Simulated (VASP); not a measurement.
# CeSi3Ru (I4mm) in VASP: relaxation of cell and atoms with LDA+U

Aim: the relaxation of cell and atoms of CeSi3Ru with LDA+U.

Everything below comes from runs of VASP 6.6.1. Logs are shortened: lines on timing, memory, paths and dates and some standing lists are left out, and cuts for length are marked.

## Step 1: The cell of the first run

Symmetry: I4mm, No. 107, tetragonal system. Conventional cell: a = 4.198 Å, b = 4.198 Å, c = 9.932 Å, α = 90.00°, β = 90.00°, γ = 90.00°. Ce (site symmetry 4mm) has 12 Si at 3.06 to 3.38 Å and 5 Ru at 3.36 to 3.39 Å within 4.0 Å. Si (site symmetry 2mm) has 2 Ru at 2.35 Å and 6 Si at 2.61 to 2.97 Å and 2 Ce at 3.13 Å within 3.2 Å. Si (site symmetry 4mm) has 1 Ru at 2.34 Å and 4 Si at 2.61 Å and 4 Ce at 3.06 Å within 3.1 Å. Ru (site symmetry 4mm) has 5 Si at 2.34 to 2.35 Å within 3.1 Å.

## Step 2: Relaxation of cell and atoms, LDA+U, collinear spin, ferromagnetic start

INCAR

```
SYSTEM = CeSi3Ru
PREC = Accurate
ENCUT = 600
EDIFF = 1E-6
ISMEAR = 0
SIGMA = 0.1
LREAL = .FALSE.
LASPH = .TRUE.
NELM = 150
ALGO = Normal
ISIF = 3
LWAVE = .FALSE.
LCHARG = .FALSE.
ISPIN = 2
MAGMOM = 1 0 0 0 0
LORBIT = 11
LMAXMIX = 6
LDAU = .TRUE.
LDAUTYPE = 2
LDAUL = 3 -1 -1
LDAUU = 2.5 0 0
LDAUJ = 0 0 0
LDAUPRINT = 1
IBRION = 2
NSW = 80
EDIFFG = -0.005
KPAR = 4
```

KPOINTS

```
Automatic mesh
0
G
  10 10 10
  0 0 0
```

POSCAR

```
CeSi3Ru
1.0
   -2.0988027350      2.0988027350      4.9660223128
    2.0988027350     -2.0988027350      4.9660223128
    2.0988027350      2.0988027350     -4.9660223128
Ce Si Ru
1 3 1
Direct
    0.4240288200      0.4240288200      0.0000000000
    0.1575009300      0.6575009300      0.5000000000
    0.6575009300      0.1575009300      0.5000000000
    0.0008739500      0.0008739500      0.0000000000
    0.7650379000      0.7650379000      0.0000000000
```

Potentials or basis: VASP PAW LDA potentials, release 64 (Ce, Si, Ru_pv).

Launch:

```console
$ cat potpaw_LDA.64/Ce/POTCAR potpaw_LDA.64/Si/POTCAR potpaw_LDA.64/Ru_pv/POTCAR > POTCAR
$ mpirun -np 4 vasp_std > vasp.out
```

OUTCAR:

```text
SYSTEM = CeSi3Ru
   PREC = Accurate
   ENCUT = 600
   EDIFF = 1E-6
   ISMEAR = 0
   LREAL = .FALSE.
   LASPH = .TRUE.
   NELM = 150
   ISIF = 3
   ISPIN = 2
   LORBIT = 11
   IBRION = 2
   NSW = 80
   EDIFFG = -0.005

 ion  position               nearest neighbor table
   1  0.424  0.424  0.000-   4 3.06   4 3.06   4 3.06   4 3.06   2 3.13   2 3.13   3 3.13   3 3.13

   2  0.158  0.658  0.500-   5 2.35   5 2.35   4 2.61   4 2.61   3 2.97   3 2.97   3 2.97   3 2.97
                             1 3.13   1 3.13
   3  0.658  0.158  0.500-   5 2.35   5 2.35   4 2.61   4 2.61   2 2.97   2 2.97   2 2.97   2 2.97
                             1 3.13   1 3.13
   4  0.001  0.001  0.000-   5 2.34   2 2.61   3 2.61   2 2.61   3 2.61   1 3.06   1 3.06   1 3.06
                             1 3.06
   5  0.765  0.765  0.000-   4 2.34   3 2.35   2 2.35   3 2.35   2 2.35

  LATTYP: Found a body centered tetragonal cell.
 ALAT       =     4.1976054700
 C/A-ratio  =     2.3661215178

  Lattice vectors:

 A1 = (  -2.0988027350,   2.0988027350,   4.9660223128)
 A2 = (   2.0988027350,  -2.0988027350,   4.9660223128)
 A3 = (   2.0988027350,   2.0988027350,  -4.9660223128)

Analysis of symmetry for initial positions (statically):
=====================================================================
 Subroutine PRICEL returns:
 Original cell was already a primitive cell.

 Routine SETGRP: Setting up the symmetry group for a
 body centered tetragonal supercell.

 Subroutine GETGRP returns: Found  8 space group operations
 (whereof  8 operations were pure point group operations)
 out of a pool of 16 trial point group operations.

The static configuration has the point symmetry C_4v.

Analysis of symmetry for dynamics (positions and initial velocities):
=====================================================================
 Subroutine PRICEL returns:
 Original cell was already a primitive cell.

 Routine SETGRP: Setting up the symmetry group for a
 body centered tetragonal supercell.

 Subroutine GETGRP returns: Found  8 space group operations
 (whereof  8 operations were pure point group operations)
 out of a pool of 16 trial point group operations.

The dynamic configuration has the point symmetry C_4v.

Analysis of structural, dynamic, and magnetic symmetry:
=====================================================================
 Subroutine PRICEL returns:
 Original cell was already a primitive cell.

 Routine SETGRP: Setting up the symmetry group for a
 body centered tetragonal supercell.

 Subroutine GETGRP returns: Found  8 space group operations
 (whereof  8 operations were pure point group operations)
 out of a pool of 16 trial point group operations.

The overall configuration has the point symmetry C_4v.

 Subroutine INISYM returns: Found  8 space group operations
 (whereof  8 operations are pure point group operations),
 and found     1 'primitive' translations

----------------------------------------------------------------------------------------

                                     Primitive cell

[... 161 lines left out ...]
  in kB      -54.3516781    -54.3516781    -59.0224725      0.0000000     -0.0000000      0.0000000
  external PRESSURE =     -55.9086096 kB  Pullay stress =       0.0000000 kB
[... 28 lines left out ...]
 number of electron      37.9999999 magnetization      -0.0081503

 number of electron      37.9999999 magnetization       0.0052872

 E-fermi :  10.4834     XC(G=0): -11.9737

 val. band max:       10.4805040464   @ k =  -0.1000  -0.2000   0.1000
 cond. band min:      10.4852824041   @ k =  -0.2000   0.5000   0.2000
 fundamental gap:      0.0047783577
 Fermi energy:        10.4834170952

 spin component 1

 k-point     1 :       0.0000    0.0000    0.0000
  band No.  band energies     occupation
      1     -31.7732      1.00000
      2     -31.7573      1.00000
      3     -31.7573      1.00000
      4     -24.2657      1.00000
      5      -7.2479      1.00000
      6      -6.9882      1.00000
[... 1364 lines left out ...]
  FREE ENERGIE OF THE ION-ELECTRON SYSTEM (eV)
  ---------------------------------------------------
  free  energy   TOTEN  =       -38.0162271372 eV

  energy  without entropy=      -37.9980202194  energy(sigma->0) =      -38.00712368

[... ionic steps 4 to 16 ...]

--------------------------------------- Ionic step       17  -------------------------------------------

 number of electron      38.0000001 magnetization      -0.0149988

------------------------ aborting loop because EDIFF is reached ----------------------------------------
[... 67 lines left out ...]
  FREE ENERGIE OF THE ION-ELECTRON SYSTEM (eV)
  ---------------------------------------------------
  free  energy   TOTEN  =       -38.0187858356 eV

  energy  without entropy=      -38.0010393358  energy(sigma->0) =      -38.00991259

atom =   1  type =  1  l = 3

 onsite density matrix

spin component  1

  0.0640 -0.0000 -0.0134 -0.0000 -0.0000  0.0000  0.0000
 -0.0000  0.0908 -0.0000  0.0000 -0.0000  0.0000 -0.0000
 -0.0134 -0.0000  0.0234  0.0000 -0.0000 -0.0000 -0.0000
 -0.0000  0.0000  0.0000  0.1358  0.0000  0.0000  0.0000
 -0.0000 -0.0000 -0.0000  0.0000  0.0234  0.0000  0.0134
  0.0000  0.0000 -0.0000  0.0000  0.0000  0.0490 -0.0000
  0.0000 -0.0000 -0.0000  0.0000  0.0134 -0.0000  0.0640

spin component  2

  0.0642 -0.0000 -0.0134 -0.0000 -0.0000  0.0000 -0.0000
 -0.0000  0.0926  0.0000  0.0000 -0.0000  0.0000  0.0000
 -0.0134  0.0000  0.0235  0.0000 -0.0000 -0.0000 -0.0000
 -0.0000  0.0000  0.0000  0.1337  0.0000  0.0000 -0.0000
 -0.0000 -0.0000 -0.0000  0.0000  0.0235  0.0000  0.0134
  0.0000  0.0000 -0.0000  0.0000  0.0000  0.0491 -0.0000
 -0.0000  0.0000 -0.0000 -0.0000  0.0134 -0.0000  0.0642

 occupancies and eigenvectors

  o =  0.0194  v =  0.0004  0.0000  0.0013  0.0000  0.9579  0.0000 -0.2870  0.0000  0.0000  0.0000  0.0000  0.0000  0.0000  0.0000      0.0000  0.0000  0.0000  0.0000  0.0000  0.0000  0.0000  0.0000  0.0000  0.0000  0.0000  0.0000  0.0000  0.0000
  o =  0.0194  v = -0.2870 -0.0000 -0.9579  0.0000  0.0013 -0.0000 -0.0004  0.0000  0.0000  0.0000  0.0000  0.0000  0.0000  0.0000      0.0000  0.0000  0.0000  0.0000  0.0000  0.0000  0.0000  0.0000  0.0000  0.0000  0.0000  0.0000  0.0000  0.0000
  o =  0.0195  v =  0.0000  0.0000  0.0000  0.0000  0.0000  0.0000  0.0000  0.0004  0.0000  0.0013 -0.0000  0.9580 -0.0000 -0.2868      0.0000  0.0000  0.0000  0.0000  0.0000  0.0000  0.0000  0.0000  0.0000  0.0000  0.0000  0.0000  0.0000  0.0000
  o =  0.0195  v =  0.0000  0.0000  0.0000  0.0000  0.0000  0.0000  0.0000 -0.2868 -0.0000 -0.9580  0.0000  0.0013 -0.0000 -0.0004      0.0000  0.0000  0.0000  0.0000  0.0000  0.0000  0.0000  0.0000  0.0000  0.0000  0.0000  0.0000  0.0000  0.0000
  o =  0.0490  v =  0.0000  0.0000  0.0000  0.0000  0.0000 -1.0000 -0.0000  0.0000  0.0000  0.0000  0.0000  0.0000  0.0000  0.0000      0.0000  0.0000  0.0000  0.0000  0.0000  0.0000  0.0000  0.0000  0.0000  0.0000  0.0000  0.0000  0.0000  0.0000
  o =  0.0491  v =  0.0000  0.0000  0.0000  0.0000  0.0000  0.0000  0.0000  0.0000  0.0000  0.0000  0.0000 -0.0000 -1.0000  0.0000      0.0000  0.0000  0.0000  0.0000  0.0000  0.0000  0.0000  0.0000  0.0000  0.0000  0.0000  0.0000  0.0000  0.0000
  o =  0.0680  v = -0.0002 -0.0000  0.0001  0.0000 -0.2870  0.0000 -0.9579  0.0000  0.0000  0.0000  0.0000  0.0000  0.0000  0.0000      0.0000  0.0000  0.0000  0.0000  0.0000  0.0000  0.0000  0.0000  0.0000  0.0000  0.0000  0.0000  0.0000  0.0000
  o =  0.0680  v =  0.9579  0.0000 -0.2870  0.0000 -0.0001  0.0000 -0.0002  0.0000  0.0000  0.0000  0.0000  0.0000  0.0000  0.0000      0.0000  0.0000  0.0000  0.0000  0.0000  0.0000  0.0000  0.0000  0.0000  0.0000  0.0000  0.0000  0.0000  0.0000
  o =  0.0682  v =  0.0000  0.0000  0.0000  0.0000  0.0000  0.0000  0.0000 -0.0002 -0.0000  0.0001 -0.0000 -0.2868 -0.0000 -0.9580      0.0000  0.0000  0.0000  0.0000  0.0000  0.0000  0.0000  0.0000  0.0000  0.0000  0.0000  0.0000  0.0000  0.0000
  o =  0.0682  v =  0.0000  0.0000  0.0000  0.0000  0.0000  0.0000  0.0000  0.9580  0.0000 -0.2868  0.0000 -0.0001  0.0000 -0.0002      0.0000  0.0000  0.0000  0.0000  0.0000  0.0000  0.0000  0.0000  0.0000  0.0000  0.0000  0.0000  0.0000  0.0000
  o =  0.0908  v =  0.0000 -1.0000 -0.0000  0.0000  0.0000 -0.0000  0.0000  0.0000  0.0000  0.0000  0.0000  0.0000  0.0000  0.0000      0.0000  0.0000  0.0000  0.0000  0.0000  0.0000  0.0000  0.0000  0.0000  0.0000  0.0000  0.0000  0.0000  0.0000
  o =  0.0926  v =  0.0000  0.0000  0.0000  0.0000  0.0000  0.0000  0.0000  0.0000 -1.0000 -0.0000 -0.0000  0.0000 -0.0000  0.0000      0.0000  0.0000  0.0000  0.0000  0.0000  0.0000  0.0000  0.0000  0.0000  0.0000  0.0000  0.0000  0.0000  0.0000
  o =  0.1337  v =  0.0000  0.0000  0.0000  0.0000  0.0000  0.0000  0.0000 -0.0000 -0.0000  0.0000  1.0000 -0.0000  0.0000 -0.0000      0.0000  0.0000  0.0000  0.0000  0.0000  0.0000  0.0000  0.0000  0.0000  0.0000  0.0000  0.0000  0.0000  0.0000
  o =  0.1358  v = -0.0000  0.0000  0.0000  1.0000  0.0000  0.0000  0.0000  0.0000  0.0000  0.0000  0.0000  0.0000  0.0000  0.0000      0.0000  0.0000  0.0000  0.0000  0.0000  0.0000  0.0000  0.0000  0.0000  0.0000  0.0000  0.0000  0.0000  0.0000

--------------------------------------- Ionic step       19  -------------------------------------------

 number of electron      38.0000001 magnetization      -0.0011550

 Free energy of the ion-electron system (eV)
  ---------------------------------------------------
  ext. energy  EPLUGINS =         0.00000000
  ---------------------------------------------------
  free energy    TOTEN  =       -38.01868475 eV

  energy without entropy =      -38.00088162  energy(sigma->0) =      -38.00978318

 E-fermi :   9.8811     XC(G=0): -11.7568

 val. band max:        9.8798607874   @ k =  -0.1000  -0.2000   0.1000
 cond. band min:       9.8833026533   @ k =  -0.4000   0.5000   0.4000
 fundamental gap:      0.0034418658
 Fermi energy:         9.8811016750

 spin component 1

 k-point     1 :       0.0000    0.0000    0.0000
  band No.  band energies     occupation
      1     -32.3161      1.00000
      2     -32.2947      1.00000
      3     -32.2947      1.00000
      4     -24.9316      1.00000
      5      -7.8613      1.00000
      6      -7.6380      1.00000
[... 1323 lines left out ...]
  FREE ENERGIE OF THE ION-ELECTRON SYSTEM (eV)
  ---------------------------------------------------
  free  energy   TOTEN  =       -38.0186847494 eV

  energy  without entropy=      -38.0008816201  energy(sigma->0) =      -38.00978318

 reached required accuracy - stopping structural energy minimisation

 total charge

# of ion       s       p       d       f       tot
--------------------------------------------------
    1        2.022   5.711   0.997   0.896   9.626
    2        0.782   0.869   0.000   0.000   1.650
    3        0.782   0.869   0.000   0.000   1.650
    4        0.789   0.911   0.000   0.000   1.700
    5        0.404   6.344   6.312   0.000  13.060
--------------------------------------------------
tot          4.779  14.703   7.308   0.896  27.687

 magnetization (x)

# of ion       s       p       d       f       tot
--------------------------------------------------
    1        0.000  -0.000  -0.000  -0.000  -0.000
    2       -0.000  -0.000   0.000   0.000  -0.000
    3       -0.000  -0.000   0.000   0.000  -0.000
    4       -0.000  -0.000   0.000   0.000  -0.000
    5       -0.000  -0.000  -0.000   0.000  -0.000
--------------------------------------------------
tot         -0.000  -0.000  -0.000  -0.000  -0.001
```

It took 1.9 h on 4 MPI ranks of Intel Xeon Platinum 8375C at 2.90GHz (Ice Lake), shared host; peak memory 0.72 GiB.

What came out:

- Free energy: -38.0187 eV
- Relaxed volume: 16.76 Å³/atom
- Relaxed cell: a = 5.718 Å, b = 5.718 Å, c = 5.718 Å, α = 137.69°, β = 137.69°, γ = 61.38°
- Space group after relaxing (to 0.1 Å): I4mm (No. 107)
- Energy gained by relaxing: 14.4 meV/atom
- Ionic steps: 19
- Pressure after relaxing: 0.0 GPa
- Largest force after relaxing: 0.004 eV/Å
- Band gap on the k mesh: zero (filled and empty bands overlap)
- Net moment: 0.00 μB per cell
- Valence electrons inside the program's atomic spheres: Ce 9.63; Si 1.65, 1.70 (each value once); Ru 13.06

Forces in eV/Å, atoms in the order of the input:
```
Ce   0.000  0.000  0.004
Si   0.000  0.000  0.000
Si   0.000  0.000  0.000
Si   0.000  0.000 -0.004
Ru   0.000  0.000 -0.001
```

The path:
| step | energy change (eV) | largest force (eV/Å) | pressure (GPa) | volume (Å³) |
| --- | --- | --- | --- | --- |
| 1 | 0.0000 | 0.2676 | -5.59 | 87.50 |
| 2 | 0.0297 | 0.3949 | 8.54 | 79.99 |
| 3 | -0.0696 | 0.1398 | 0.25 | 83.88 |
| 4 | -0.0693 | 0.1283 | -0.35 | 84.04 |
| 5 | -0.0694 | 0.1337 | -0.17 | 83.95 |
| 6 | -0.0712 | 0.0440 | -0.11 | 83.85 |
| 7 | -0.0717 | 0.0762 | 0.05 | 83.75 |
| 8 | -0.0717 | 0.0692 | -0.05 | 83.76 |
| 9 | -0.0719 | 0.0435 | -0.11 | 83.66 |
| 10 | -0.0719 | 0.0323 | 0.06 | 83.68 |
| 11 | -0.0720 | 0.0283 | 0.11 | 83.69 |
| 12 | -0.0719 | 0.0343 | 0.06 | 83.72 |
| 13 | -0.0719 | 0.0275 | -0.05 | 83.70 |
| 14 | -0.0719 | 0.0270 | 0.07 | 83.69 |
| 15 | -0.0720 | 0.0259 | -0.04 | 83.76 |
| 16 | -0.0720 | 0.0259 | -0.09 | 83.80 |
| 17 | -0.0721 | 0.0118 | -0.08 | 83.78 |
| 18 | -0.0721 | 0.0086 | -0.07 | 83.78 |
| 19 | -0.0720 | 0.0044 | -0.03 | 83.78 |

Final structure:
```
Ce Si Ru
1.0
    -2.06381    2.06381    4.91724
     2.06381   -2.06381    4.91724
     2.06381    2.06381   -4.91724
Ce Si Ru
1 3 1
Direct
  0.42538 0.42538 0.00000
  0.15693 0.65693 0.50000
  0.65693 0.15693 0.50000
  0.00000 0.00000 0.00000
  0.76571 0.76571 0.00000
```

Levels at points of the mesh, in eV from the Fermi level:
Spin up:
```
           k point  band 15  band 16  band 17  band 18  band 19  band 20  band 21  band 22  band 23  band 24
(0.00, 0.00, 0.00)    -2.29    -2.18    -1.10    -1.10    -0.16    -0.16     0.40     0.49     0.58     0.59
(0.50, 0.00, 0.00)    -2.48    -2.11    -1.83    -1.46    -0.46    -0.01     0.41     0.47     0.53     0.68
(0.50, 0.50, 0.00)    -2.37    -2.34    -2.31    -1.77    -1.25     0.33     0.42     0.47     0.50     0.50
(0.50, 0.50, 0.50)    -2.08    -2.08    -2.07     0.02     0.24     0.44     0.44     0.45     0.60     0.75
```
Spin down:
| k point | band 15 | band 16 | band 17 | band 18 | band 19 | band 20 | band 21 | band 22 | band 23 | band 24 |
| --- | --- | --- | --- | --- | --- | --- | --- | --- | --- | --- |
| (0.00, 0.00, 0.00) | -2.29 | -2.18 | -1.10 | -1.10 | -0.16 | -0.16 | 0.39 | 0.49 | 0.58 | 0.58 |
| (0.50, 0.00, 0.00) | -2.48 | -2.11 | -1.83 | -1.46 | -0.46 | -0.01 | 0.41 | 0.47 | 0.53 | 0.67 |
| (0.50, 0.50, 0.00) | -2.37 | -2.34 | -2.31 | -1.77 | -1.25 | 0.34 | 0.41 | 0.47 | 0.50 | 0.50 |
| (0.50, 0.50, 0.50) | -2.08 | -2.08 | -2.07 | 0.03 | 0.25 | 0.44 | 0.44 | 0.45 | 0.60 | 0.75 |

Eigenvalues of the final occupation matrices:
| site | spin | trace | eigenvalues |
| --- | --- | --- | --- |
| site 1 f | 1 | 0.45 | 0.02 0.02 0.05 0.07 0.07 0.09 0.14 |
| site 1 f | 2 | 0.45 | 0.02 0.02 0.05 0.07 0.07 0.09 0.13 |

Caveat: the magnetic or orbital state may not be the lowest; spin-orbit coupling is left out, which moves the levels of the heavy elements. The state reached can hang on the start; a lower one may exist.
